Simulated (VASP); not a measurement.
# BiClO (P4/nmm) in VASP: further runs

One crystal, BiClO, is run at these levels: PBE; tasks: single point.

Program: VASP 6.6.1. These are calculated values, not measurements. Logs are shortened: lines on timing, memory, paths and dates and some standing lists are left out, and cuts for length are marked.

### 1 Starting point

Symmetry: P4/nmm, No. 129, tetragonal system. The conventional cell has a = 3.886 Å, b = 3.886 Å, c = 7.349 Å, α = 90.00°, β = 90.00°, γ = 90.00°. Bi (site symmetry 4mm) is surrounded by 4 O at 2.31 Å. Cl (site symmetry 4mm) has 5 Bi at 3.06 to 3.50 Å and 4 O at 3.24 Å and 4 Cl at 3.50 Å as nearest neighbours. O (site symmetry -4m2) is surrounded by 4 Bi at 2.31 Å.

### 2 Single point, PBE

The input, INCAR:

```
SYSTEM = BiClO
PREC     = Accurate       ! precision mode
ENCUT    = 520            ! plane-wave cutoff, eV
EDIFF    = 1E-6           ! SCF threshold, eV
ISMEAR   = 0              ! smearing method
SIGMA    = 0.012          ! smearing width, eV
LREAL    = .False.        ! projectors in reciprocal space
LASPH    = .True.         ! aspherical terms in the spheres
NELM     = 100            ! most SCF steps
ALGO     = Normal         ! electronic algorithm
ISIF     = 2              ! what is computed and relaxed
LWAVE    = .False.        ! write WAVECAR
LCHARG   = .False.        ! write CHGCAR
GGA      = PE             ! functional
```

The input, KPOINTS:

```
Automatic mesh
0
Gamma
  7 7 4
  0 0 0
```

The input, POSCAR:

```
BiClO
1.0
    3.8855100000      0.0000000000      0.0000000000
    0.0000000000      3.8855100000      0.0000000000
    0.0000000000      0.0000000000      7.3489000000
Bi Cl O
2 2 2
Direct
    0.0000000000      0.5000000000      0.6709600000
    0.5000000000      0.0000000000      0.3290400000
    0.5000000000      0.0000000000      0.8528000000
    0.0000000000      0.5000000000      0.1472000000
    0.5000000000      0.5000000000      0.5000000000
    0.0000000000      0.0000000000      0.5000000000
```

Potentials or basis: VASP PAW PBE potentials, release 64 (Bi_d, Cl, O).

On the command line:

```
> cat potpaw_PBE.64/Bi_d/POTCAR potpaw_PBE.64/Cl/POTCAR potpaw_PBE.64/O/POTCAR > POTCAR
> mpirun -np 1 vasp_std > vasp.out
```

OUTCAR:

```text
SYSTEM = BiClO
   PREC = Accurate
   ENCUT = 520
   EDIFF = 1E-6
   ISMEAR = 0
   LREAL = .False.
   LASPH = .True.
   NELM = 100
   ISIF = 2
   GGA = PE

 ion  position               nearest neighbor table
   1  0.000  0.500  0.671-   5 2.31   6 2.31   6 2.31   5 2.31   3 3.06   3 3.06   3 3.06   3 3.06
                             2 3.72   2 3.72   2 3.72   2 3.72
   2  0.500  0.000  0.329-   5 2.31   6 2.31   5 2.31   6 2.31   4 3.06   4 3.06   4 3.06   4 3.06
                             1 3.72   1 3.72   1 3.72   1 3.72
   3  0.500  0.000  0.853-   1 3.06   1 3.06   1 3.06   1 3.06
   4  0.000  0.500  0.147-   2 3.06   2 3.06   2 3.06   2 3.06
   5  0.500  0.500  0.500-   1 2.31   2 2.31   2 2.31   1 2.31
   6  0.000  0.000  0.500-   1 2.31   2 2.31   1 2.31   2 2.31

  LATTYP: Found a simple tetragonal cell.
 ALAT       =     3.8855100000
 C/A-ratio  =     1.8913604649

  Lattice vectors:

 A1 = (   3.8855100000,   0.0000000000,   0.0000000000)
 A2 = (   0.0000000000,   3.8855100000,   0.0000000000)
 A3 = (   0.0000000000,   0.0000000000,   7.3489000000)

Analysis of symmetry for initial positions (statically):
=====================================================================
 Subroutine PRICEL returns:
 Original cell was already a primitive cell.

 Routine SETGRP: Setting up the symmetry group for a
 simple tetragonal supercell.

 Subroutine GETGRP returns: Found 16 space group operations
 (whereof  8 operations were pure point group operations)
 out of a pool of 16 trial point group operations.

The static configuration has the point symmetry D_2d.
 The point group associated with its full space group is D_4h.

Analysis of symmetry for dynamics (positions and initial velocities):
=====================================================================
 Subroutine PRICEL returns:
 Original cell was already a primitive cell.

 Routine SETGRP: Setting up the symmetry group for a
 simple tetragonal supercell.

 Subroutine GETGRP returns: Found 16 space group operations
 (whereof  8 operations were pure point group operations)
 out of a pool of 16 trial point group operations.

The dynamic configuration has the point symmetry D_2d.
 The point group associated with its full space group is D_4h.

 Subroutine INISYM returns: Found 16 space group operations
 (whereof  8 operations are pure point group operations),
 and found     1 'primitive' translations

----------------------------------------------------------------------------------------

[... 99 lines left out ...]
   NELM   =    100;   NELMIN=  2; NELMDL= -5     # of ELM steps
   EDIFF  = 0.1E-05   stopping-criterion for ELM
   LREAL  =      F    real-space projection
   EDIFFG = 0.1E-04   stopping-criterion for IOM
   NSW    =      0    number of steps for IOM
   IBRION =     -1    ionic relax: 0-MD 1-quasi-New 2-CG
   NFREE  =      0    steps in history (QN), initial steepest desc. (CG)
   ISIF   =      2    stress and relaxation
   ISYM   =      2    0-nonsym 1-usesym 2-fastsym
   POTIM  = 0.5000    time-step for ionic-motion
   TEBEG  =    0.0;   TEEND  =   0.0 temperature during run
   PSTRESS=    0.0 pullay stress
   NELECT =      56.0000    total number of electrons
   NUPDOWN=      -1.0000    fix difference up-down
   EMIN   =  10.00;   EMAX   =-10.00  energy-range for DOS
   EFERMI =   0.00;   METHOD = LEGACY
   ISMEAR =     0;   SIGMA  =   0.01  broadening in eV -4-tet -1-fermi 0-gaus
   EFERMI_NEDOS =   21; number of points for ismear=-14 and -15
   IALGO  =     38    algorithm
   IMIX   =      4    mixing-type and parameters
     AMIX     =   0.40;   BMIX     =  1.00
     AMIX_MAG =   1.60;   BMIX_MAG =  1.00
  volume/ion in A,a.u.               =      18.49       124.79
  Fermi-wavevector in a.u.,A,eV,Ry     =   1.303461  2.463184 23.116442  1.699011
  Thomas-Fermi vector in A             =   2.434462
   LORBIT       =      0    0 simple, 1 ext, 2 COOP (PROOUT), +10 PAW based schemes
   GGA     = PE    functional components
   LHFCALC =     F    Hartree Fock is set to
   AEXX    =    0.0000 exact exchange contribution
   IVDW    =     0    specifies the selected vdW correction
   LEPSILON=     F    determine dielectric tensor
   LRPA    =     F    only Hartree local field effects (RPA)
 non-spin polarized calculation
 Gauss-broadening in eV      SIGMA  =   0.01
  energy-cutoff  :      520.00
  volume of cell :      110.95
 maximum number of plane-waves:      3004
 NGX is ok and might be reduce to    30
   NGX = 15   NGY = 15   NGZ = 27

 number of electron      55.9999991 magnetization

 Free energy of the ion-electron system (eV)
  ---------------------------------------------------
  ext. energy  EPLUGINS =         0.00000000
  ---------------------------------------------------
  free energy    TOTEN  =       -28.80418842 eV

  energy without entropy =      -28.80418842  energy(sigma->0) =      -28.80418842

 E-fermi :   4.9119     XC(G=0): -10.3099

 val. band max:        4.8148812531   @ k =   0.4286   0.0000   0.5000
 cond. band min:       7.4486453715   @ k =   0.0000   0.0000   0.5000
 fundamental gap:      2.6337641183
 Fermi energy:         4.9119405050

 k-point     1 :       0.0000    0.0000    0.0000
  band No.  band energies     occupation
      1     -17.1421      2.00000
      2     -16.9386      2.00000
      3     -16.9386      2.00000
      4     -16.9325      2.00000
      5     -16.9311      2.00000
      6     -16.8972      2.00000
[... 853 lines left out ...]
     32      10.2342      0.00000
     33      10.3386      0.00000

 [... further k-points ...]
[... 5 lines left out ...]
  --------------------------------------------------------------------------------------
  -------------------------------------------------------------------------------------
  Total        2.9483057      2.9483057      2.7940747      0.0000000     -0.0000000      0.0000000
  in kB       42.5759844     42.5759844     40.3487601      0.0000000     -0.0000000      0.0000000
  external PRESSURE =      41.8335763 kB  Pullay stress =       0.0000000 kB

 VOLUME and BASIS-vectors are now :
 -----------------------------------------------------------------------------
  energy-cutoff  :      520.00
  volume of cell :      110.95
      direct lattice vectors                 reciprocal lattice vectors
     3.885510000  0.000000000  0.000000000     0.257366472  0.000000000  0.000000000
     0.000000000  3.885510000  0.000000000     0.000000000  0.257366472  0.000000000
     0.000000000  0.000000000  7.348900000     0.000000000  0.000000000  0.136074787

 POSITION                                       TOTAL-FORCE (eV/Angst)
 -----------------------------------------------------------------------------------
      0.00000      1.94276      4.93082         0.000000      0.000000      0.385994
      1.94276      0.00000      2.41808         0.000000      0.000000     -0.385994
      1.94276      0.00000      6.26714         0.000000     -0.000000      0.024996
      0.00000      1.94276      1.08176         0.000000      0.000000     -0.024996
      1.94276      1.94276      3.67445         0.000000      0.000000      0.000000
      0.00000      0.00000      3.67445        -0.000000      0.000000      0.000000
 -----------------------------------------------------------------------------------
    total drift:                                0.000000      0.000000      0.000000

  FREE ENERGIE OF THE ION-ELECTRON SYSTEM (eV)
  ---------------------------------------------------
  free  energy   TOTEN  =       -28.8041884170 eV

  energy  without entropy=      -28.8041884170  energy(sigma->0) =      -28.80418842
```

Wall time 73 s (1 thread of Intel Xeon 6975P-C (Granite Rapids), shared host); peak memory 0.26 GiB.

What came out:

```
Free energy            : -28.8042 eV
Pressure               : 4.2 GPa
Largest force          : 0.386 eV/Å
Band gap on the k mesh : 2.63 eV, indirect (least direct gap 3.01 eV)
```

Forces on the atoms (eV/Å):
```
Bi   0.000  0.000  0.386
Bi   0.000  0.000 -0.386
Cl   0.000  0.000  0.025
Cl   0.000  0.000 -0.025
O    0.000  0.000  0.000
O    0.000  0.000  0.000
```

Caveat: spin-orbit coupling is left out, which as a rule narrows the gap of such compounds by several tenths of an eV; an odd mesh through Γ misses points on the zone boundary, where band edges often lie. A hybrid or GW would open this gap; PBE tends to underestimate it.

### 3 Single point, PBE

The input, INCAR:

```
SYSTEM = BiClO
PREC = Accurate ; ENCUT = 520
EDIFF = 1E-7 ; ISMEAR = 0
SIGMA = 0.012 ; LREAL = .False.
LASPH = .True. ; NELM = 80
ALGO = Normal ; ISIF = 2
LWAVE = .False. ; LCHARG = .False.
GGA = PE
```

The input, KPOINTS:

```
regular mesh
0
Gamma
  7 7 4
  0 0 0
```

POSCAR is that of step 2.

Potentials or basis: VASP PAW PBE potentials, release 64 (Bi_d, Cl, O).

On the command line:

```
> cat potpaw_PBE.64/Bi_d/POTCAR potpaw_PBE.64/Cl/POTCAR potpaw_PBE.64/O/POTCAR > POTCAR
> mpirun -np 1 vasp_std > vasp.out
```

OUTCAR:

```text
SYSTEM = BiClO
   PREC = Accurate
   ENCUT = 520
   EDIFF = 1E-7
   ISMEAR = 0
   LREAL = .False.
   LASPH = .True.
   NELM = 80
   ISIF = 2
   GGA = PE

 ion  position               nearest neighbor table
   1  0.000  0.500  0.671-   5 2.31   6 2.31   6 2.31   5 2.31   3 3.06   3 3.06   3 3.06   3 3.06
                             2 3.72   2 3.72   2 3.72   2 3.72
   2  0.500  0.000  0.329-   5 2.31   6 2.31   5 2.31   6 2.31   4 3.06   4 3.06   4 3.06   4 3.06
                             1 3.72   1 3.72   1 3.72   1 3.72
   3  0.500  0.000  0.853-   1 3.06   1 3.06   1 3.06   1 3.06
   4  0.000  0.500  0.147-   2 3.06   2 3.06   2 3.06   2 3.06
   5  0.500  0.500  0.500-   1 2.31   2 2.31   2 2.31   1 2.31
   6  0.000  0.000  0.500-   1 2.31   2 2.31   1 2.31   2 2.31

  LATTYP: Found a simple tetragonal cell.
 ALAT       =     3.8855100000
 C/A-ratio  =     1.8913604649

  Lattice vectors:

 A1 = (   3.8855100000,   0.0000000000,   0.0000000000)
 A2 = (   0.0000000000,   3.8855100000,   0.0000000000)
 A3 = (   0.0000000000,   0.0000000000,   7.3489000000)

Analysis of symmetry for initial positions (statically):
=====================================================================
 Subroutine PRICEL returns:
 Original cell was already a primitive cell.

 Routine SETGRP: Setting up the symmetry group for a
 simple tetragonal supercell.

 Subroutine GETGRP returns: Found 16 space group operations
 (whereof  8 operations were pure point group operations)
 out of a pool of 16 trial point group operations.

The static configuration has the point symmetry D_2d.
 The point group associated with its full space group is D_4h.

Analysis of symmetry for dynamics (positions and initial velocities):
=====================================================================
 Subroutine PRICEL returns:
 Original cell was already a primitive cell.

 Routine SETGRP: Setting up the symmetry group for a
 simple tetragonal supercell.

 Subroutine GETGRP returns: Found 16 space group operations
 (whereof  8 operations were pure point group operations)
 out of a pool of 16 trial point group operations.

The dynamic configuration has the point symmetry D_2d.
 The point group associated with its full space group is D_4h.

 Subroutine INISYM returns: Found 16 space group operations
 (whereof  8 operations are pure point group operations),
 and found     1 'primitive' translations

----------------------------------------------------------------------------------------

                                     Primitive cell

  volume of cell :     110.9477

  direct lattice vectors                    reciprocal lattice vectors
     3.885510000  0.000000000  0.000000000     0.257366472  0.000000000  0.000000000
     0.000000000  3.885510000  0.000000000     0.000000000  0.257366472  0.000000000
     0.000000000  0.000000000  7.348900000     0.000000000  0.000000000  0.136074787

  length of vectors
     3.885510000  3.885510000  7.348900000     0.257366472  0.257366472  0.136074787

  position of ions in fractional coordinates (direct lattice)
     0.000000000  0.500000000  0.670960000
     0.500000000  0.000000000  0.329040000
     0.500000000  0.000000000  0.852800000
     0.000000000  0.500000000  0.147200000
     0.500000000  0.500000000  0.500000000
     0.000000000  0.000000000  0.500000000

  ion indices of the primitive-cell ions
[... 32 lines left out ...]
 Found     30 irreducible k-points:

 Following reciprocal coordinates:
            Coordinates               Weight
  0.000000  0.000000  0.000000      1.000000
  0.142857  0.000000  0.000000      4.000000
  0.285714  0.000000  0.000000      4.000000
  0.428571  0.000000  0.000000      4.000000
  0.142857  0.142857  0.000000      4.000000
  0.285714  0.142857  0.000000      8.000000
[... 16 lines left out ...]
  0.285714  0.000000  0.500000      4.000000
  0.428571  0.000000  0.500000      4.000000
 [... further k-points ...]
   k-points           NKPTS =     30   k-points in BZ     NKDIM =     30   number of bands    NBANDS=     33
   number of dos      NEDOS =    301   number of ions     NIONS =      6
   total plane-waves  NPLWV =  50400
   dimension x,y,z NGX =    30 NGY =   30 NGZ =   56
   dimension x,y,z NGXF=    60 NGYF=   60 NGZF=  112
   ions per type =               2   2   2
   NGX,Y,Z   is equivalent  to a cutoff of  12.84, 12.84, 12.67 a.u.
   NGXF,Y,Z  is equivalent  to a cutoff of  25.67, 25.67, 25.34 a.u.
 SYSTEM =  BiClO
   PREC   = accura    normal or accurate (medium, high low for compatibility)
   ISTART =      0    job   : 0-new  1-cont  2-samecut
   ICHARG =      2    charge: 1-file 2-atom 10-const
   ISPIN  =      1    spin polarized calculation?
   LNONCOLLINEAR =      F non collinear calculations
   LSORBIT =      F    spin-orbit coupling
   LASPH  =      T    aspherical Exc in radial PAW
   ENCUT  =  520.0 eV  38.22 Ry    6.18 a.u.   7.22  7.22 13.66*2*pi/ulx,y,z
   NELM   =     80;   NELMIN=  2; NELMDL= -5     # of ELM steps
   EDIFF  = 0.1E-06   stopping-criterion for ELM
   LREAL  =      F    real-space projection
   EDIFFG = 0.1E-05   stopping-criterion for IOM
   NSW    =      0    number of steps for IOM
   IBRION =     -1    ionic relax: 0-MD 1-quasi-New 2-CG
   NFREE  =      0    steps in history (QN), initial steepest desc. (CG)
   ISIF   =      2    stress and relaxation
   ISYM   =      2    0-nonsym 1-usesym 2-fastsym
   POTIM  = 0.5000    time-step for ionic-motion
   TEBEG  =    0.0;   TEEND  =   0.0 temperature during run
   PSTRESS=    0.0 pullay stress
   NELECT =      56.0000    total number of electrons
   NUPDOWN=      -1.0000    fix difference up-down
   EMIN   =  10.00;   EMAX   =-10.00  energy-range for DOS
   EFERMI =   0.00;   METHOD = LEGACY
   ISMEAR =     0;   SIGMA  =   0.01  broadening in eV -4-tet -1-fermi 0-gaus
   EFERMI_NEDOS =   21; number of points for ismear=-14 and -15
   IALGO  =     38    algorithm
   IMIX   =      4    mixing-type and parameters
     AMIX     =   0.40;   BMIX     =  1.00
     AMIX_MAG =   1.60;   BMIX_MAG =  1.00
  volume/ion in A,a.u.               =      18.49       124.79
  Fermi-wavevector in a.u.,A,eV,Ry     =   1.303461  2.463184 23.116442  1.699011
  Thomas-Fermi vector in A             =   2.434462
   LORBIT       =      0    0 simple, 1 ext, 2 COOP (PROOUT), +10 PAW based schemes
   GGA     = PE    functional components
   LHFCALC =     F    Hartree Fock is set to
   AEXX    =    0.0000 exact exchange contribution
   IVDW    =     0    specifies the selected vdW correction
   LEPSILON=     F    determine dielectric tensor
   LRPA    =     F    only Hartree local field effects (RPA)
 non-spin polarized calculation
 Gauss-broadening in eV      SIGMA  =   0.01
  energy-cutoff  :      520.00
  volume of cell :      110.95
 maximum number of plane-waves:      3004
 NGX is ok and might be reduce to    30
   NGX = 15   NGY = 15   NGZ = 27

 number of electron      55.9999991 magnetization

 Free energy of the ion-electron system (eV)
  ---------------------------------------------------
  ext. energy  EPLUGINS =         0.00000000
  ---------------------------------------------------
  free energy    TOTEN  =       -28.80418807 eV

  energy without entropy =      -28.80418807  energy(sigma->0) =      -28.80418807

 E-fermi :   4.9110     XC(G=0): -10.3098

 val. band max:        4.8147395116   @ k =   0.4286   0.0000   0.5000
 cond. band min:       7.4486556378   @ k =   0.0000   0.0000   0.5000
 fundamental gap:      2.6339161262
 Fermi energy:         4.9109514864

 k-point     1 :       0.0000    0.0000    0.0000
  band No.  band energies     occupation
      1     -17.1421      2.00000
      2     -16.9386      2.00000
      3     -16.9386      2.00000
      4     -16.9324      2.00000
      5     -16.9311      2.00000
      6     -16.8972      2.00000
[... 853 lines left out ...]
     32      10.2339      0.00000
     33      10.3354      0.00000

 [... further k-points ...]
[... 5 lines left out ...]
  --------------------------------------------------------------------------------------
  -------------------------------------------------------------------------------------
  Total        2.9576901      2.9576901      2.8053015      0.0000000      0.0000000      0.0000000
  in kB       42.7115023     42.7115023     40.5108847      0.0000000      0.0000000      0.0000000
  external PRESSURE =      41.9779631 kB  Pullay stress =       0.0000000 kB

 VOLUME and BASIS-vectors are now :
 -----------------------------------------------------------------------------
  energy-cutoff  :      520.00
  volume of cell :      110.95
      direct lattice vectors                 reciprocal lattice vectors
     3.885510000  0.000000000  0.000000000     0.257366472  0.000000000  0.000000000
     0.000000000  3.885510000  0.000000000     0.000000000  0.257366472  0.000000000
     0.000000000  0.000000000  7.348900000     0.000000000  0.000000000  0.136074787

 POSITION                                       TOTAL-FORCE (eV/Angst)
 -----------------------------------------------------------------------------------
      0.00000      1.94276      4.93082         0.000000      0.000000      0.386521
      1.94276      0.00000      2.41808        -0.000000      0.000000     -0.386521
      1.94276      0.00000      6.26714         0.000000      0.000000      0.025073
      0.00000      1.94276      1.08176         0.000000     -0.000000     -0.025073
      1.94276      1.94276      3.67445        -0.000000     -0.000000     -0.000000
      0.00000      0.00000      3.67445         0.000000      0.000000     -0.000000
 -----------------------------------------------------------------------------------
    total drift:                                0.000000      0.000000      0.000000

  FREE ENERGIE OF THE ION-ELECTRON SYSTEM (eV)
  ---------------------------------------------------
  free  energy   TOTEN  =       -28.8041880659 eV

  energy  without entropy=      -28.8041880659  energy(sigma->0) =      -28.80418807
```

Run time: 71 s. Hardware: 1 thread of Intel Xeon 6975P-C (Granite Rapids), shared host; peak memory 0.25 GiB.

Results:

```yaml
Free_energy: -28.8042 eV
Pressure: 4.2 GPa
Largest_force: 0.387 eV/Å
Band_gap_on_the_k_mesh: 2.63 eV, indirect (least direct gap 3.01 eV)
```

Forces on the atoms (eV/Å):
```
Bi   0.000  0.000  0.387
Bi   0.000  0.000 -0.387
Cl   0.000  0.000  0.025
Cl   0.000  0.000 -0.025
O    0.000  0.000  0.000
O    0.000  0.000  0.000
```

Stress tensor (GPa, compression positive):
```
4.27 0.00 0.00
0.00 4.27 0.00
0.00 0.00 4.05
```

Caveat: spin-orbit coupling is left out, which as a rule narrows the gap of such compounds by several tenths of an eV; an odd mesh through Γ misses points on the zone boundary, where band edges often lie.
